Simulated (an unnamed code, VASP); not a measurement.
# Al2O3 (Corundum) in two plane-wave programs, part 2 of 2

Aim: how closely do two programs agree when they are given the same cell, functional and k mesh? The cell is taken from a series of runs on this material, whose earlier steps may have relaxed, scaled, displaced or heated it; both programs get it as it stands.

VASP 6.6.1 and the unnamed code.

So far: Starting point; the unnamed code: G0W0 gap, PBE.

### Step 3. VASP: G0W0 gap, PBE

Level of this step: G0W0 on PBE; plane waves and PAW (Al_GW, O_GW) (VASP).

The same cell, functional and mesh now go to VASP, with its own data sets.

Lines of VASP's logs that name or quote its potential files are left out.

The run reads the wave functions of an earlier VASP run, which isn't shown here.

INCAR

```
SYSTEM = Al2O3
PREC = Accurate
ENCUT = 440
ISMEAR = 0
SIGMA = 0.01
LREAL = .FALSE.
GGA = PE
NBANDS = 344
ALGO = EVGW0
NELMGW = 1
ENCUTGW = 140
NOMEGA = 64
PRECFOCK = Fast
NBANDSGW = 32
LWAVE = .FALSE.
LCHARG = .FALSE.
```

POSCAR

```
Al2O3
1.0
    2.4754600000      1.3742379782      4.3318666667
   -2.4754600000      1.3742379782      4.3318666667
    0.0000000000     -2.7484759565      4.3318666667
Al O
4 6
Direct
    0.3499840259      0.3523600766      0.3559354122
    0.1476399234      0.1500159741      0.1440645878
    0.6500159741      0.6476399234      0.6440645878
    0.8523600766      0.8499840259      0.8559354122
    0.5553116327      0.9446883673      0.2500000000
    0.2514016422      0.5541601418      0.9426761161
    0.9458398582      0.2485983578      0.5573238839
    0.4446883673      0.0553116327      0.7500000000
    0.7485983578      0.4458398582      0.0573238839
    0.0541601418      0.7514016422      0.4426761161
```

KPOINTS

```
Automatic mesh
0
Gamma
4 4 4
0 0 0
```

The projector-augmented-wave data sets are Al_GW and O_GW (PBE family, release 64).

Command:

```sh
$ mpirun -np 8 vasp_std
```

Numbers of over 12 decimals in the logs are rounded to 6 here.

The log of the run:

```text
[banner, memory and clock lines left out]
running    8 mpi-ranks, on    1 nodes
 distrk:  each k-point on    8 cores,    1 groups
 distr:  one band on    1 cores,    8 groups

 POSCAR found type information on POSCAR AlO
 POSCAR found :  2 types and      10 ions
|                                                                             |
|           W    W    AA    RRRRR   N    N  II  N    N   GGGG   !!!           |
|           W    W   A  A   R    R  NN   N  II  NN   N  G    G  !!!           |
|           W    W  A    A  R    R  N N  N  II  N N  N  G       !!!           |
|           W WW W  AAAAAA  RRRRR   N  N N  II  N  N N  G  GGG   !            |
|           WW  WW  A    A  R   R   N   NN  II  N   NN  G    G                |
|           W    W  A    A  R    R  N    N  II  N    N   GGGG   !!!           |
|                                                                             |
|     For optimal performance we recommend to set                             |
|       NCORE = 2 up to number-of-cores-per-socket                            |
|     NCORE specifies how many cores store one orbital (NPAR=cpu/NCORE).      |
|     This setting can greatly improve the performance of VASP for DFT.       |
|     The default, NCORE=1 might be grossly inefficient on modern             |
|     multi-core architectures or massively parallel machines. Do your        |
|     Unfortunately you need to use the default for GW and RPA                |
|     calculations (for HF NCORE is supported but not extensively tested      |
|     yet).                                                                   |
|                                                                             |

|                                                                             |
|           W    W    AA    RRRRR   N    N  II  N    N   GGGG   !!!           |
|           W    W   A  A   R    R  NN   N  II  NN   N  G    G  !!!           |
|           W    W  A    A  R    R  N N  N  II  N N  N  G       !!!           |
|           W WW W  AAAAAA  RRRRR   N  N N  II  N  N N  G  GGG   !            |
|           WW  WW  A    A  R   R   N   NN  II  N   NN  G    G                |
|           W    W  A    A  R    R  N    N  II  N    N   GGGG   !!!           |
|                                                                             |
|     The default for ENCUTGWSOFT is different in this version of VASP.       |
|     please manually set ENCUTGWSOFT =140 in the INCAR file.                 |
|                                                                             |

 LDA part: xc-table for (Slater+PW92), standard interpolation
 found WAVECAR, reading the header
 POSCAR, INCAR and KPOINTS ok, starting setup
 FFT: planning ... GRIDC
 FFT: planning ... GRID_SOFT
 FFT: planning ... GRID
 reading WAVECAR
 the WAVECAR file was read successfully
 initial charge from wavefunction

 The Fermi energy was updated, please check that it is located mid-gap
 values below the HOMO (VB) or above the LUMO (CB) will cause erroneous energies
 E-fermi :   7.6468

 calculate exact exchange contribution
 the WAVEDER file was read successfully
energies w=
    0.000    0.000    0.634    0.000    1.267    0.000    1.897    0.000
    2.523    0.000    3.143    0.000    3.757    0.000    4.365    0.000
    4.964    0.000    5.556    0.000    6.139    0.000    6.714    0.000
    7.281    0.000    7.841    0.000    8.393    0.000    8.940    0.000
    9.480    0.000   10.016    0.000   10.547    0.000   11.076    0.000
   11.603    0.000   12.129    0.000   12.655    0.000   13.182    0.000
   13.713    0.000   14.248    0.000   14.788    0.000   15.336    0.000
   15.892    0.000   16.459    0.000   17.039    0.000   17.634    0.000
   18.246    0.000   18.878    0.000   19.533    0.000   20.213    0.000
   20.924    0.000   21.668    0.000   22.450    0.000   23.276    0.000
   24.154    0.000   25.088    0.000   26.089    0.000   27.166    0.000
   28.331    0.000   29.600    0.000   30.989    0.000   32.519    0.000
   34.219    0.000   36.119    0.000   38.263    0.000   40.703    0.000
   43.510    0.000   46.776    0.000   50.627    0.000   55.238    0.000
   60.859    0.000   67.862    0.000   76.822    0.000   88.685    0.000
  105.110    0.000  129.316    0.000  168.463    0.000  242.355    0.000
 responsefunction array rank=     344
 LDA part: xc-table for (Slater+PW92), standard interpolation

 allocating   8 responsefunctions rank=   344
 shmem allocating  64 responsefunctions rank=   344
 response function shared by NCSHMEM nodes    1
 Doing            8  frequencies on each core in blocks of           64
NQ=   1    0.0000    0.0000    0.0000,
|.........|.........|.........|.........|.........|.........|.........|.........
 performed       1511000 updates of chi_q(r,r)
 total number of BLAS operations       1308.78 Gflops
NQ=   2    0.2500   -0.0000   -0.0000,
|.........|.........|.........|.........|.........|.........|.........|.........
 performed       3903000 updates of chi_q(r,r)
 total number of BLAS operations       3355.03 Gflops
NQ=   3    0.5000   -0.0000   -0.0000,
|.........|.........|.........|.........|.........|.........|.........|.........
 performed       5678000 updates of chi_q(r,r)
 total number of BLAS operations       4883.26 Gflops
NQ=   4    0.2500    0.2500   -0.0000,
|.........|.........|.........|.........|.........|.........|.........|.........
 performed       7629000 updates of chi_q(r,r)
 total number of BLAS operations       6593.94 Gflops
NQ=   5    0.5000    0.2500    0.0000,
|.........|.........|.........|.........|.........|.........|.........|.........
 performed      10021000 updates of chi_q(r,r)
 total number of BLAS operations       8728.73 Gflops
NQ=   6   -0.2500    0.2500    0.0000,
|.........|.........|.........|.........|.........|.........|.........|.........
 performed      11928000 updates of chi_q(r,r)
 total number of BLAS operations      10400.82 Gflops
NQ=   7    0.5000    0.5000   -0.0000,
|.........|.........|.........|.........|.........|.........|.........|.........
 performed      13439000 updates of chi_q(r,r)
 total number of BLAS operations      11717.57 Gflops
NQ=   8    0.0000    0.0000    0.2500,
|.........|.........|.........|.........|.........|.........|.........|.........
 performed      15390000 updates of chi_q(r,r)
 total number of BLAS operations      13356.66 Gflops
NQ=   9    0.2500    0.0000    0.2500,
|.........|.........|.........|.........|.........|.........|.........|.........
 performed      17782000 updates of chi_q(r,r)
 total number of BLAS operations      15428.01 Gflops
NQ=  10    0.5000   -0.0000    0.2500,
|.........|.........|.........|.........|.........|.........|.........|.........
 performed      20174000 updates of chi_q(r,r)
 total number of BLAS operations      17524.63 Gflops
NQ=  11   -0.2500   -0.0000    0.2500,
|.........|.........|.........|.........|.........|.........|.........|.........
 performed      22566000 updates of chi_q(r,r)
 total number of BLAS operations      19659.42 Gflops
NQ=  12    0.2500    0.2500    0.2500,
|.........|.........|.........|.........|.........|.........|.........|.........
 performed      24517000 updates of chi_q(r,r)
 total number of BLAS operations      21453.79 Gflops
NQ=  13    0.5000    0.2500    0.2500,
|.........|.........|.........|.........|.........|.........|.........|.........
 performed      26909000 updates of chi_q(r,r)
 total number of BLAS operations      23679.00 Gflops
NQ=  14   -0.2500    0.2500    0.2500,
|.........|.........|.........|.........|.........|.........|.........|.........
 performed      29301000 updates of chi_q(r,r)
 total number of BLAS operations      25775.62 Gflops
NQ=  15    0.5000    0.5000    0.2500,
|.........|.........|.........|.........|.........|.........|.........|.........
 performed      31252000 updates of chi_q(r,r)
 total number of BLAS operations      27507.04 Gflops
NQ=  16   -0.2500    0.5000    0.2500,
|.........|.........|.........|.........|.........|.........|.........|.........
 performed      33644000 updates of chi_q(r,r)
 total number of BLAS operations      29616.34 Gflops
NQ=  17   -0.2500   -0.2500    0.2500,
|.........|.........|.........|.........|.........|.........|.........|.........
 performed      35595000 updates of chi_q(r,r)
 total number of BLAS operations      31358.17 Gflops
NQ=  18    0.0000    0.0000    0.5000,
|.........|.........|.........|.........|.........|.........|.........|.........
 performed      37106000 updates of chi_q(r,r)
 total number of BLAS operations      32707.04 Gflops
NQ=  19    0.2500   -0.0000    0.5000,
|.........|.........|.........|.........|.........|.........|.........|.........
 performed      39498000 updates of chi_q(r,r)
 total number of BLAS operations      34791.00 Gflops
NQ=  20    0.5000    0.0000    0.5000,
|.........|.........|.........|.........|.........|.........|.........|.........
 performed      41273000 updates of chi_q(r,r)
 total number of BLAS operations      36413.83 Gflops
NQ=  21    0.2500    0.2500    0.5000,
|.........|.........|.........|.........|.........|.........|.........|.........
 performed      43224000 updates of chi_q(r,r)
 total number of BLAS operations      38197.63 Gflops
NQ=  22    0.5000    0.2500    0.5000,
|.........|.........|.........|.........|.........|.........|.........|.........
 performed      45616000 updates of chi_q(r,r)
 total number of BLAS operations      40370.94 Gflops
NQ=  23   -0.2500    0.2500    0.5000,
|.........|.........|.........|.........|.........|.........|.........|.........
 performed      47523000 updates of chi_q(r,r)
 total number of BLAS operations      42073.48 Gflops
NQ=  24    0.5000    0.5000    0.5000,
|.........|.........|.........|.........|.........|.........|.........|.........
 performed      49034000 updates of chi_q(r,r)
 total number of BLAS operations      43422.35 Gflops
 resolving degeneracies of screened two electron integrals

 calculate QP shifts <psi_nk| G(iteration)W_0 |psi_nk>: iteration 1
 entering main loop
```

From OUTCAR (step 3):

```text
ion  position               nearest neighbor table
   1  0.350  0.352  0.356-   8 1.87   9 1.87  10 1.91   7 1.97   6 2.00   5 2.02
   2  0.148  0.150  0.144-   8 1.87  10 1.87   9 1.91   6 1.97   7 2.00   5 2.02
   3  0.650  0.648  0.644-   5 1.87   6 1.87   7 1.91  10 1.97   9 2.00   8 2.02
   4  0.852  0.850  0.856-   5 1.87   7 1.87   6 1.91   9 1.97  10 2.00   8 2.02
   5  0.555  0.945  0.250-   3 1.87   4 1.87   1 2.02   2 2.02
   6  0.251  0.554  0.943-   3 1.87   4 1.91   2 1.97   1 2.00
   7  0.946  0.249  0.557-   4 1.87   3 1.91   1 1.97   2 2.00
   8  0.445  0.055  0.750-   1 1.87   2 1.87   3 2.02   4 2.02
   9  0.749  0.446  0.057-   1 1.87   2 1.91   4 1.97   3 2.00
  10  0.054  0.751  0.443-   2 1.87   1 1.91   3 1.97   4 2.00

  LATTYP: Found a base centered monoclinic cell.
 ALAT       =     8.2454278694
 B/A-ratio  =     0.6004442800
 C/A-ratio  =     0.6221900387
 COS(beta)  =    -0.5357419962

 Subroutine GETGRP returns: Found  4 space group operations
 (whereof  2 operations were pure point group operations)

The static configuration has the point symmetry S_2 .
 The point group associated with its full space group is C_2h.

 Found     24 irreducible k-points:

   k-points           NKPTS =     24   k-points in BZ     NKDIM =     64   number of bands    NBANDS=    344

   dimension x,y,z NGX =    36 NGY =   36 NGZ =   36
   dimension x,y,z NGXF=    72 NGYF=   72 NGZF=   72

   ENCUT  =  440.0 eV  32.34 Ry    5.69 a.u.   8.85  8.85  8.77*2*pi/ulx,y,z

   NELECT =      48.0000    total number of electrons

  energy-cutoff  :      440.00
  volume of cell :       88.42
      direct lattice vectors                 reciprocal lattice vectors
     2.475460000  1.374237978  4.331866667     0.201982662  0.121279334  0.076949121
    -2.475460000  1.374237978  4.331866667    -0.201982662  0.121279334  0.076949121
     0.000000000 -2.748475957  4.331866667     0.000000000 -0.242558668  0.076949121

 k-points in reciprocal lattice and weights: Automatic mesh
   0.00000000  0.00000000  0.00000000       0.016
   0.25000000 -0.00000000 -0.00000000       0.062
   0.50000000 -0.00000000 -0.00000000       0.031
   0.25000000  0.25000000 -0.00000000       0.031
   0.50000000  0.25000000  0.00000000       0.062
  -0.25000000  0.25000000  0.00000000       0.031
   0.50000000  0.50000000 -0.00000000       0.016
   0.00000000  0.00000000  0.25000000       0.031
   0.25000000  0.00000000  0.25000000       0.062
[...]
-0.25000000  0.25000000  0.50000000       0.031
   0.50000000  0.50000000  0.50000000       0.016

 E-fermi :   7.6468

 QP shifts <psi_nk| G(iteration)W_0 |psi_nk>: iteration 1
 for sc-GW calculations column KS-energies equals QP-energies in previous step
 and V_xc(KS)=  KS-energies - (<T + V_ion + V_H > + <T+V_H+V_ion>^1  + <V_x>^1)
 k-point   1 :       0.0000    0.0000    0.0000
  band No.  KS-energies  QP-energies   sigma(KS)   V_xc(KS)     V^pw_x(r,r')   Z            occupation Imag(sigma)
    ...
     21       4.4043       3.0488     -21.1133     -19.4071     -25.3153       0.7945       2.0000       0.0706
     22       4.5685       3.3289     -21.5165     -19.9668     -25.4881       0.7999       2.0000       0.0657
     23       4.7747       3.5467     -21.6375     -20.1026     -25.6561       0.8001       2.0000       0.0660
     24       4.8682       3.6689     -21.5859     -20.0869     -25.5671       0.8001       2.0000       0.0653
     25      10.4254      11.6960     -12.0603     -13.5660      -8.4880       0.8439       0.0000      -0.0470
     26      13.3893      14.6071      -9.8818     -11.3169      -5.7867       0.8486       0.0000      -0.0588
     27      15.0422      16.7839     -10.9559     -13.0382      -6.7680       0.8364       0.0000      -0.0604
     28      15.7735      17.3438     -11.4582     -13.3573      -7.2407       0.8268       0.0000      -0.0681
    ...

 k-point   2 :       0.2500   -0.0000   -0.0000
  band No.  KS-energies  QP-energies   sigma(KS)   V_xc(KS)     V^pw_x(r,r')   Z            occupation Imag(sigma)
    ...
     21       4.0512       2.6719     -20.9304     -19.1952     -25.0889       0.7949       2.0000       0.0710
     22       4.3975       3.0752     -21.1808     -19.5199     -25.2981       0.7962       2.0000       0.0689
     23       4.6484       3.3790     -21.4269     -19.8367     -25.4893       0.7983       2.0000       0.0672
     24       4.7367       3.5002     -21.4817     -19.9340     -25.5110       0.7989       2.0000       0.0665
     25      11.7031      13.1293     -12.9389     -14.6423      -9.3812       0.8372       0.0000      -0.0492
     26      14.3432      15.7802     -10.7193     -12.4312      -6.5993       0.8394       0.0000      -0.0609
     27      14.4498      15.9898     -10.8480     -12.6822      -6.7235       0.8396       0.0000      -0.0597
     28      14.9520      16.3891     -10.9009     -12.6223      -6.7773       0.8348       0.0000      -0.0632
    ...

 k-point   3 :       0.5000   -0.0000   -0.0000
  band No.  KS-energies  QP-energies   sigma(KS)   V_xc(KS)     V^pw_x(r,r')   Z            occupation Imag(sigma)
    ...
     21       3.8991       2.4801     -20.6943     -18.9079     -24.8496       0.7943       2.0000       0.0714
     22       3.9386       2.5078     -20.6564     -18.8553     -24.8293       0.7944       2.0000       0.0716
     23       4.5343       3.2338     -21.2353     -19.6030     -25.3337       0.7967       2.0000       0.0685
     24       4.5899       3.2971     -21.2896     -19.6688     -25.3841       0.7976       2.0000       0.0680
     25      13.6415      15.1553     -12.2566     -14.0745      -8.3312       0.8327       0.0000      -0.0584
     26      13.7568      15.2257     -11.8240     -13.5827      -7.8763       0.8351       0.0000      -0.0586
     27      14.0013      15.4843     -10.8260     -12.5885      -6.7311       0.8414       0.0000      -0.0586
     28      14.0074      15.5783     -11.4686     -13.3439      -7.4027       0.8377       0.0000      -0.0585
    ...

 k-point   4 :       0.2500    0.2500   -0.0000
  band No.  KS-energies  QP-energies   sigma(KS)   V_xc(KS)     V^pw_x(r,r')   Z            occupation Imag(sigma)
    ...
     21       3.9395       2.5875     -20.9162     -19.2211     -24.9422       0.7976       2.0000       0.0683
     22       4.1522       2.7765     -20.9088     -19.1775     -25.0732       0.7946       2.0000       0.0708
     23       4.5275       3.2453     -21.3380     -19.7310     -25.3802       0.7979       2.0000       0.0671
     24       4.5881       3.3254     -21.3320     -19.7517     -25.3505       0.7990       2.0000       0.0667
     25      11.9477      13.3905     -12.9272     -14.6544      -9.3451       0.8354       0.0000      -0.0500
     26      14.3394      15.7232     -10.7364     -12.3856      -6.6231       0.8391       0.0000      -0.0617
     27      14.5978      16.2030     -10.8971     -12.8095      -6.7548       0.8394       0.0000      -0.0593
     28      15.1357      16.5950     -10.7564     -12.5023      -6.5836       0.8359       0.0000      -0.0637
    ...

[... 4 further parts left out ...]
```

### Step 4. Differences

Known differences besides the potentials themselves: fixed occupations in the unnamed code, narrow Gaussian smearing in VASP; the cutoff is 420 eV in the unnamed code and 440 eV in VASP; VASP leaves aspherical gradient terms in its spheres out (LASPH is not set), the unnamed code keeps them; the unnamed code integrates over frequency by contour deformation, VASP on a grid of NOMEGA points. Total energies have different zeros and are not compared.

Compared:

| quantity | unnamed code | VASP | difference |
| --- | --- | --- | --- |
| G0W0 gap on the mesh (eV) | 8.09 | 8.03 | +0.06 |
| Kohn-Sham gap under it (eV) | 5.56 | 5.56 | 0.00 |

### Step 5. Summary of results

- difference in G0W0 gap on the mesh (G0W0 gap, PBE): 0.064 eV

In words: The difference in G0W0 gap on the mesh is 0.064 eV (G0W0 gap, PBE). Such differences can come from data sets, numerical settings and the points named under the comparisons, not from the functional's error against experiment.

[Lines on the potential files, build, host, timing and source positions are cut from VASP's logs without a mark.]

[Logs are printed without paths, hosts, clocks, repeated set-up lines and the standing remarks that a program may print on its own settings, such as how far it seeks lower states.]

[Hosts, paths, dates, database ids (printed as entryN), source tags and the programs' standing remarks are cut or masked in the printed files.]

[VASP runs that did not converge can be left out without a line of their own.]
